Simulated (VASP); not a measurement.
# Si30As (a cell with a defect) (As_Si-V_Si) in VASP: further runs

Runs on Si30As (a cell with a defect) (As_Si-V_Si). Level: PBE. Tasks: electric field gradients.

Program: VASP 6.6.1. These are calculated values, not measurements. Logs are shortened: lines on timing, memory, paths and dates and some standing lists are left out, and cuts for length are marked.

**1. The cell of the first run**

The cell holds a defect, 31 atoms: a = 9.474 Å, b = 9.474 Å, c = 9.474 Å, α = 109.47°, β = 109.47°, γ = 109.47°.

**2. Electric field gradients, PBE, collinear spin**

The input, INCAR:

```
  PREC = Accurate
  ENCUT = 400
  EDIFF = 1E-8
  ISMEAR = 0
  SIGMA = 0.01
  LREAL = F
  LASPH = T
  NELM = 200
  ALGO = Normal
  ISIF = 2
  LWAVE = F
  LCHARG = F
  ISPIN = 2
  MAGMOM = 0.01 0.01 0 0 0.01 0.01 0.01 0.01 0 0 0.01 0.01 0 0.01 0 0.01 0.09 0.01 0 0.01 0.01 0.09 0.09 0.01 0.01 0.01 0.01 0 0 0.01 0
  LORBIT = 11
  NUPDOWN = 1.0
  GGA = PE
  LEFG = T
  NELECT = 127.0
  NBANDS = 88
  GGA_COMPAT = F
```

The input, KPOINTS:

```
Automatic mesh
0
Gamma
  1 1 1
  0.25 0.25 0.25
```

The input, POSCAR:

```
Si30As
1.0
   -5.4700139511      5.4700139511      5.4700139511
    5.4700139511     -5.4700139511      5.4700139511
    5.4700139511      5.4700139511     -5.4700139511
Si As
30 1
Direct
    0.0000000000      0.0000000000      0.2500000000
    0.0000000000      0.2500000000      0.0000000000
    0.0000000000      0.5000000000      0.7500000000
    0.0000000000      0.7500000000      0.5000000000
    0.2500000000      0.0000000000      0.0000000000
    0.2500000000      0.2500000000      0.7500000000
    0.2500000000      0.7500000000      0.2500000000
    0.5000000000      0.0000000000      0.7500000000
    0.5000000000      0.2500000000      0.5000000000
    0.5000000000      0.5000000000      0.2500000000
    0.5000000000      0.7500000000      0.0000000000
    0.7500000000      0.0000000000      0.5000000000
    0.7500000000      0.2500000000      0.2500000000
    0.7500000000      0.5000000000      0.0000000000
    0.7500000000      0.7500000000      0.7500000000
    0.0000000000      0.0000000000      0.5000000000
    0.0000000000      0.2500000000      0.2500000000
    0.0000000000      0.5000000000      0.0000000000
    0.0000000000      0.7500000000      0.7500000000
    0.2500000000      0.0000000000      0.2500000000
    0.2500000000      0.2500000000      0.0000000000
    0.2500000000      0.5000000000      0.7500000000
    0.2500000000      0.7500000000      0.5000000000
    0.5000000000      0.0000000000      0.0000000000
    0.5000000000      0.2500000000      0.7500000000
    0.5000000000      0.7500000000      0.2500000000
    0.7500000000      0.0000000000      0.7500000000
    0.7500000000      0.2500000000      0.5000000000
    0.7500000000      0.5000000000      0.2500000000
    0.7500000000      0.7500000000      0.0000000000
    0.5000000000      0.5000000000      0.5000000000
```

Potentials or basis: VASP PAW PBE potentials, release 64 (Si, As).

Run with:

```sh
$ cat potpaw_PBE.64/Si/POTCAR potpaw_PBE.64/As/POTCAR > POTCAR
$ mpirun -np 1 vasp_std > vasp.out
```

OUTCAR:

```text
PREC = Accurate
   ENCUT = 400
   EDIFF = 1E-8
   ISMEAR = 0
   LREAL = F
   LASPH = T
   NELM = 200
   ISIF = 2
   ISPIN = 2
   LORBIT = 11
   NUPDOWN = 1.0
   GGA = PE
   NELECT = 127.0

 ion  position               nearest neighbor table
   1  0.000  0.000  0.250-  16 2.37  17 2.37  20 2.37  30 2.37
   2  0.000  0.250  0.000-  17 2.37  18 2.37  21 2.37  27 2.37
   3  0.000  0.500  0.750-  18 2.37  19 2.37  22 2.37  28 2.37
   4  0.000  0.750  0.500-  16 2.37  19 2.37  23 2.37  29 2.37
   5  0.250  0.000  0.000-  19 2.37  20 2.37  21 2.37  24 2.37
   6  0.250  0.250  0.750-  16 2.37  21 2.37  22 2.37  25 2.37
[... 8 lines left out ...]
  15  0.750  0.750  0.750-  19 2.37  27 2.37  30 2.37  31 2.37
  16  0.000  0.000  0.500-   1 2.37   4 2.37   6 2.37  12 2.37
  17  0.000  0.250  0.250-   1 2.37   2 2.37  13 2.37
  18  0.000  0.500  0.000-   2 2.37   3 2.37   7 2.37  14 2.37
  19  0.000  0.750  0.750-   3 2.37   4 2.37   5 2.37  15 2.37
  20  0.250  0.000  0.250-   1 2.37   5 2.37   7 2.37   9 2.37
  21  0.250  0.250  0.000-   2 2.37   5 2.37   6 2.37  10 2.37
  22  0.250  0.500  0.750-   3 2.37   6 2.37  11 2.37
  23  0.250  0.750  0.500-   4 2.37   7 2.37   8 2.37
  24  0.500  0.000  0.000-   5 2.37   8 2.37  11 2.37  13 2.37
  25  0.500  0.250  0.750-   6 2.37   8 2.37   9 2.37  14 2.37
  26  0.500  0.750  0.250-   7 2.37  10 2.37  11 2.37  12 2.37
  27  0.750  0.000  0.750-   2 2.37   8 2.37  12 2.37  15 2.37
  28  0.750  0.250  0.500-   3 2.37   9 2.37  12 2.37  13 2.37
  29  0.750  0.500  0.250-   4 2.37  10 2.37  13 2.37  14 2.37
  30  0.750  0.750  0.000-   1 2.37  11 2.37  14 2.37  15 2.37
  31  0.500  0.500  0.500-   9 2.37  10 2.37  15 2.37

  LATTYP: Found a body centered cubic cell.
 ALAT       =    10.9400279022

  Lattice vectors:

 A1 = (  -5.4700139511,   5.4700139511,   5.4700139511)
 A2 = (   5.4700139511,  -5.4700139511,   5.4700139511)
 A3 = (   5.4700139511,   5.4700139511,  -5.4700139511)

Analysis of symmetry for initial positions (statically):
=====================================================================
 Subroutine PRICEL returns:
 Original cell was already a primitive cell.

 Routine SETGRP: Setting up the symmetry group for a
 body centered cubic supercell.

 Subroutine GETGRP returns: Found  6 space group operations
 (whereof  2 operations were pure point group operations)
 out of a pool of 48 trial point group operations.

The static configuration has the point symmetry C_1h.
 The point group associated with its full space group is C_3v.

Analysis of symmetry for dynamics (positions and initial velocities):
=====================================================================
 Subroutine PRICEL returns:
 Original cell was already a primitive cell.

 Routine SETGRP: Setting up the symmetry group for a
 body centered cubic supercell.

 Subroutine GETGRP returns: Found  6 space group operations
 (whereof  2 operations were pure point group operations)
 out of a pool of 48 trial point group operations.

The dynamic configuration has the point symmetry C_1h.
 The point group associated with its full space group is C_3v.

Analysis of structural, dynamic, and magnetic symmetry:
=====================================================================
 Subroutine PRICEL returns:
 Original cell was already a primitive cell.

 Routine SETGRP: Setting up the symmetry group for a
 body centered cubic supercell.

 Subroutine GETGRP returns: Found  6 space group operations
 (whereof  2 operations were pure point group operations)
 out of a pool of 48 trial point group operations.

The overall configuration has the point symmetry C_1h.
 The point group associated with its full space group is C_3v.

 Subroutine INISYM returns: Found  6 space group operations
 (whereof  2 operations are pure point group operations),
 and found     1 'primitive' translations

----------------------------------------------------------------------------------------

                                     Primitive cell

  volume of cell :     654.6743

[... 167 lines left out ...]
  free energy    TOTEN  =      -150.18148621 eV

  energy without entropy =     -150.17584431  energy(sigma->0) =     -150.17866526

 E-fermi :   6.1816     XC(G=0):  -9.2656

 val. band max:        6.1816342037   @ k =   0.2500   0.2500   0.2500
 cond. band min:       6.1816342258   @ k =   0.2500   0.2500   0.2500
 fundamental gap:      0.0000000221
 Fermi energy:         6.0277060723

 spin component 1

 k-point     1 :       0.2500    0.2500    0.2500
  band No.  band energies     occupation
      1      -6.7163      1.00000
      2      -5.8055      1.00000
      3      -5.8055      1.00000
      4      -5.6078      1.00000
      5      -4.8722      1.00000
      6      -4.0598      1.00000
[... 67 lines left out ...]
     74       6.9948      0.00000
     75       7.0137      0.00000
 Fermi energy:         6.1816342148

 spin component 2

 k-point     1 :       0.2500    0.2500    0.2500
  band No.  band energies     occupation
      1      -6.7106      1.00000
      2      -5.7853      1.00000
      3      -5.7853      1.00000
      4      -5.5856      1.00000
      5      -4.8503      1.00000
      6      -4.0501      1.00000
[... 67 lines left out ...]
     74       7.0196      0.00000
     75       7.0486      0.00000
 [bands above 75 left out]

------------------------ aborting loop because EDIFF is reached ----------------------------------------

  FORCE on cell =-STRESS in cart. coord.  units (eV):
  Direction    XX          YY          ZZ          XY          YZ          ZX
  --------------------------------------------------------------------------------------
  -------------------------------------------------------------------------------------
  Total       19.4272119     19.4272119     19.4272119     -0.2658477      0.2658477     -0.2658477
  in kB       47.5440054     47.5440054     47.5440054     -0.6506062      0.6506062     -0.6506062
  external PRESSURE =      47.5440054 kB  Pullay stress =       0.0000000 kB

 VOLUME and BASIS-vectors are now :
 -----------------------------------------------------------------------------
  energy-cutoff  :      400.00
  volume of cell :      654.67
      direct lattice vectors                 reciprocal lattice vectors
    -5.470013951  5.470013951  5.470013951     0.000000000  0.091407445  0.091407445
     5.470013951 -5.470013951  5.470013951     0.091407445  0.000000000  0.091407445
     5.470013951  5.470013951 -5.470013951     0.091407445  0.091407445  0.000000000

 POSITION                                       TOTAL-FORCE (eV/Angst)
 -----------------------------------------------------------------------------------
      1.36750      1.36750     -1.36750         0.087644     -0.328317      0.160586
      1.36750     -1.36750      1.36750         0.087644      0.160586     -0.328317
      6.83752      1.36750     -1.36750        -0.071035      0.384804      0.071035
      6.83752     -1.36750      1.36750        -0.071035      0.071035      0.384804
     -1.36750      1.36750      1.36750        -0.004813     -0.021498     -0.021498
      4.10251      4.10251     -1.36750         0.328317     -0.087644      0.160586
[... 23 lines left out ...]
      0.00000      0.00000      8.20502        -0.027474      0.094587     -0.131236
      2.73501      2.73501      2.73501         0.680233     -0.680233     -0.680233
 -----------------------------------------------------------------------------------
    total drift:                                0.000010     -0.000009     -0.000010

  FREE ENERGIE OF THE ION-ELECTRON SYSTEM (eV)
  ---------------------------------------------------
  free  energy   TOTEN  =      -150.1814862106 eV

  energy  without entropy=     -150.1758443147  energy(sigma->0) =     -150.17866526

 Electric field gradients (V/A^2)
---------------------------------------------------------------------
 ion       V_xx      V_yy      V_zz      V_xy      V_xz      V_yz
---------------------------------------------------------------------
   1       1.998    -3.784     1.785     5.719     0.132     6.258
   2       1.998     1.785    -3.784     0.132     5.719     6.258
   3       1.547    -3.095     1.547     5.245     1.998    -5.246
   4       1.547     1.547    -3.095     1.998     5.245    -5.246
   5       0.479    -0.240    -0.240     1.365     1.365    -0.050
   6      -3.784     1.998     1.785     5.719    -6.259    -0.132
[... 23 lines left out ...]
  30       2.306    -3.200     0.894     1.175    -0.153    -3.850
  31      -0.000     0.000     0.000    77.835    77.835   -77.834
---------------------------------------------------------------------

 Electric field gradients after diagonalization (V/A^2)
 (convention: |V_zz| > |V_xx| > |V_yy|)
----------------------------------------------------------------------
 ion       V_xx      V_yy      V_zz     asymmetry (V_yy - V_xx)/ V_zz
----------------------------------------------------------------------
   1       8.076     1.769    -9.845       0.641
   2       8.076     1.769    -9.845       0.641
   3       5.763     3.545    -9.308       0.238
   4       5.763     3.545    -9.308       0.238
   5      -1.873    -0.190     2.063       0.816
   6       8.077     1.768    -9.845       0.641
[... 23 lines left out ...]
  30       3.644     1.979    -5.623       0.296
  31      77.836    77.834  -155.670       0.000
----------------------------------------------------------------------

           NMR quadrupolar parameters

 Cq : quadrupolar parameter    Cq=e*Q*V_zz/h
 eta: asymmetry parameters     (V_yy - V_xx)/ V_zz
 Q  : nuclear electric quadrupole moment in mb (millibarn)
----------------------------------------------------------------------
 ion       Cq(MHz)       eta       Q (mb)
----------------------------------------------------------------------
   1      -0.024       0.641       1.000
   2      -0.024       0.641       1.000
   3      -0.023       0.238       1.000
   4      -0.023       0.238       1.000
   5       0.005       0.816       1.000
   6      -0.024       0.641       1.000
[... 23 lines left out ...]
  30      -0.014       0.296       1.000
  31      -0.376       0.000       1.000
----------------------------------------------------------------------

 total charge

# of ion       s       p       d       tot
------------------------------------------
    1        0.743   0.943   0.000   1.686
    2        0.743   0.943   0.000   1.686
    3        0.742   0.946   0.000   1.687
    4        0.742   0.946   0.000   1.687
    5        0.749   0.957   0.000   1.706
    6        0.743   0.943   0.000   1.686
[... 23 lines left out ...]
   30        0.747   0.950   0.000   1.696
   31        1.243   1.566   0.043   2.852
--------------------------------------------------
tot         23.712  29.782   0.043  53.537

 magnetization (x)

# of ion       s       p       d       tot
------------------------------------------
    1        0.000   0.005   0.000   0.005
    2        0.000   0.005   0.000   0.005
    3       -0.001   0.000   0.000  -0.000
    4       -0.001   0.000   0.000  -0.000
    5        0.002   0.008   0.000   0.010
    6        0.000   0.005   0.000   0.005
[... 23 lines left out ...]
   30        0.001   0.007   0.000   0.008
   31       -0.001   0.003   0.001   0.002
--------------------------------------------------
tot          0.068   0.314   0.001   0.383
```

Wall time 2.8 min (1 thread of Intel Xeon Platinum 8488C (Sapphire Rapids), shared host); peak memory 0.76 GiB.

What came out:

```
Free energy                                           : -150.1815 eV
Largest force                                         : 1.178 eV/Å
Net moment                                            : 1.00 μB per cell
Site moments                                          : Si +0.01, -0.00, +0.00, +0.08; As +0.00 μB
Valence electrons inside the program's atomic spheres : Si 1.69, 1.71, 1.68, 1.67, 1.70; As 2.85
```

Forces on the atoms (eV/Å):
```
Si   0.088 -0.328  0.161
Si   0.088  0.161 -0.328
Si  -0.071  0.385  0.071
Si  -0.071  0.071  0.385
Si  -0.005 -0.021 -0.021
Si   0.328 -0.088  0.161
Si   0.328  0.161 -0.088
Si  -0.161 -0.328 -0.088
Si  -0.413  0.413  0.127
Si  -0.413  0.127  0.413
Si  -0.161 -0.088 -0.328
Si   0.021 -0.021  0.005
Si  -0.385  0.071  0.071
Si   0.021  0.005 -0.021
Si  -0.127  0.413  0.413
Si  -0.001  0.001 -0.183
Si   0.283  0.179  0.179
Si  -0.001 -0.183  0.001
Si   0.145  0.009  0.009
Si  -0.095 -0.131  0.027
Si  -0.095  0.027 -0.131
Si  -0.179 -0.283  0.179
Si  -0.179  0.179 -0.283
Si   0.183  0.001  0.001
Si   0.131  0.095  0.027
Si   0.131  0.027  0.095
Si  -0.027 -0.131  0.095
Si  -0.009  0.009 -0.145
Si  -0.009 -0.145  0.009
Si  -0.027  0.095 -0.131
As   0.680 -0.680 -0.680
```

Electric field gradients, principal values (V/Å²):
| atom | least | middle | greatest (by size) |
| --- | --- | --- | --- |
| 1 Si | 1.769 | 8.076 | -9.845 |
| 2 Si | 1.769 | 8.076 | -9.845 |
| 3 Si | 3.545 | 5.763 | -9.308 |
| 4 Si | 3.545 | 5.763 | -9.308 |
| 5 Si | -0.190 | -1.873 | 2.063 |
| 6 Si | 1.768 | 8.077 | -9.845 |
| 7 Si | 1.768 | 8.077 | -9.845 |
| 8 Si | 1.769 | 8.077 | -9.846 |
| 9 Si | -10.193 | -11.269 | 21.462 |
| 10 Si | -10.193 | -11.269 | 21.462 |
| 11 Si | 1.769 | 8.077 | -9.846 |
| 12 Si | -0.191 | -1.873 | 2.064 |
| 13 Si | 3.546 | 5.762 | -9.308 |
| 14 Si | -0.191 | -1.873 | 2.064 |
| 15 Si | -10.192 | -11.268 | 21.461 |
| 16 Si | 0.728 | 3.282 | -4.010 |
| 17 Si | 4.840 | 5.553 | -10.393 |
| 18 Si | 0.728 | 3.282 | -4.010 |
| 19 Si | -0.535 | -2.269 | 2.804 |
| 20 Si | 1.980 | 3.643 | -5.623 |
| 21 Si | 1.980 | 3.643 | -5.623 |
| 22 Si | 4.840 | 5.552 | -10.392 |
| 23 Si | 4.840 | 5.552 | -10.392 |
| 24 Si | 0.729 | 3.282 | -4.010 |
| 25 Si | 1.979 | 3.644 | -5.623 |
| 26 Si | 1.979 | 3.644 | -5.623 |
| 27 Si | 1.979 | 3.644 | -5.623 |
| 28 Si | -0.535 | -2.270 | 2.805 |
| 29 Si | -0.535 | -2.270 | 2.805 |
| 30 Si | 1.979 | 3.644 | -5.623 |
| 31 As | 77.834 | 77.836 | -155.670 |

Caveat: the k points lie up to 0.81 Å⁻¹ apart; the cell carries a net charge on a neutralising background, which shifts energy and pressure; the cell is charged against a uniform background, so pressure and absolute levels hang on convention; without QUAD_EFG the Cq values of the log hold for a quadrupole moment of 1 mb, not for the nuclei; the total moment is fixed, so each spin has its own Fermi level.

[end of part 1 of 2]
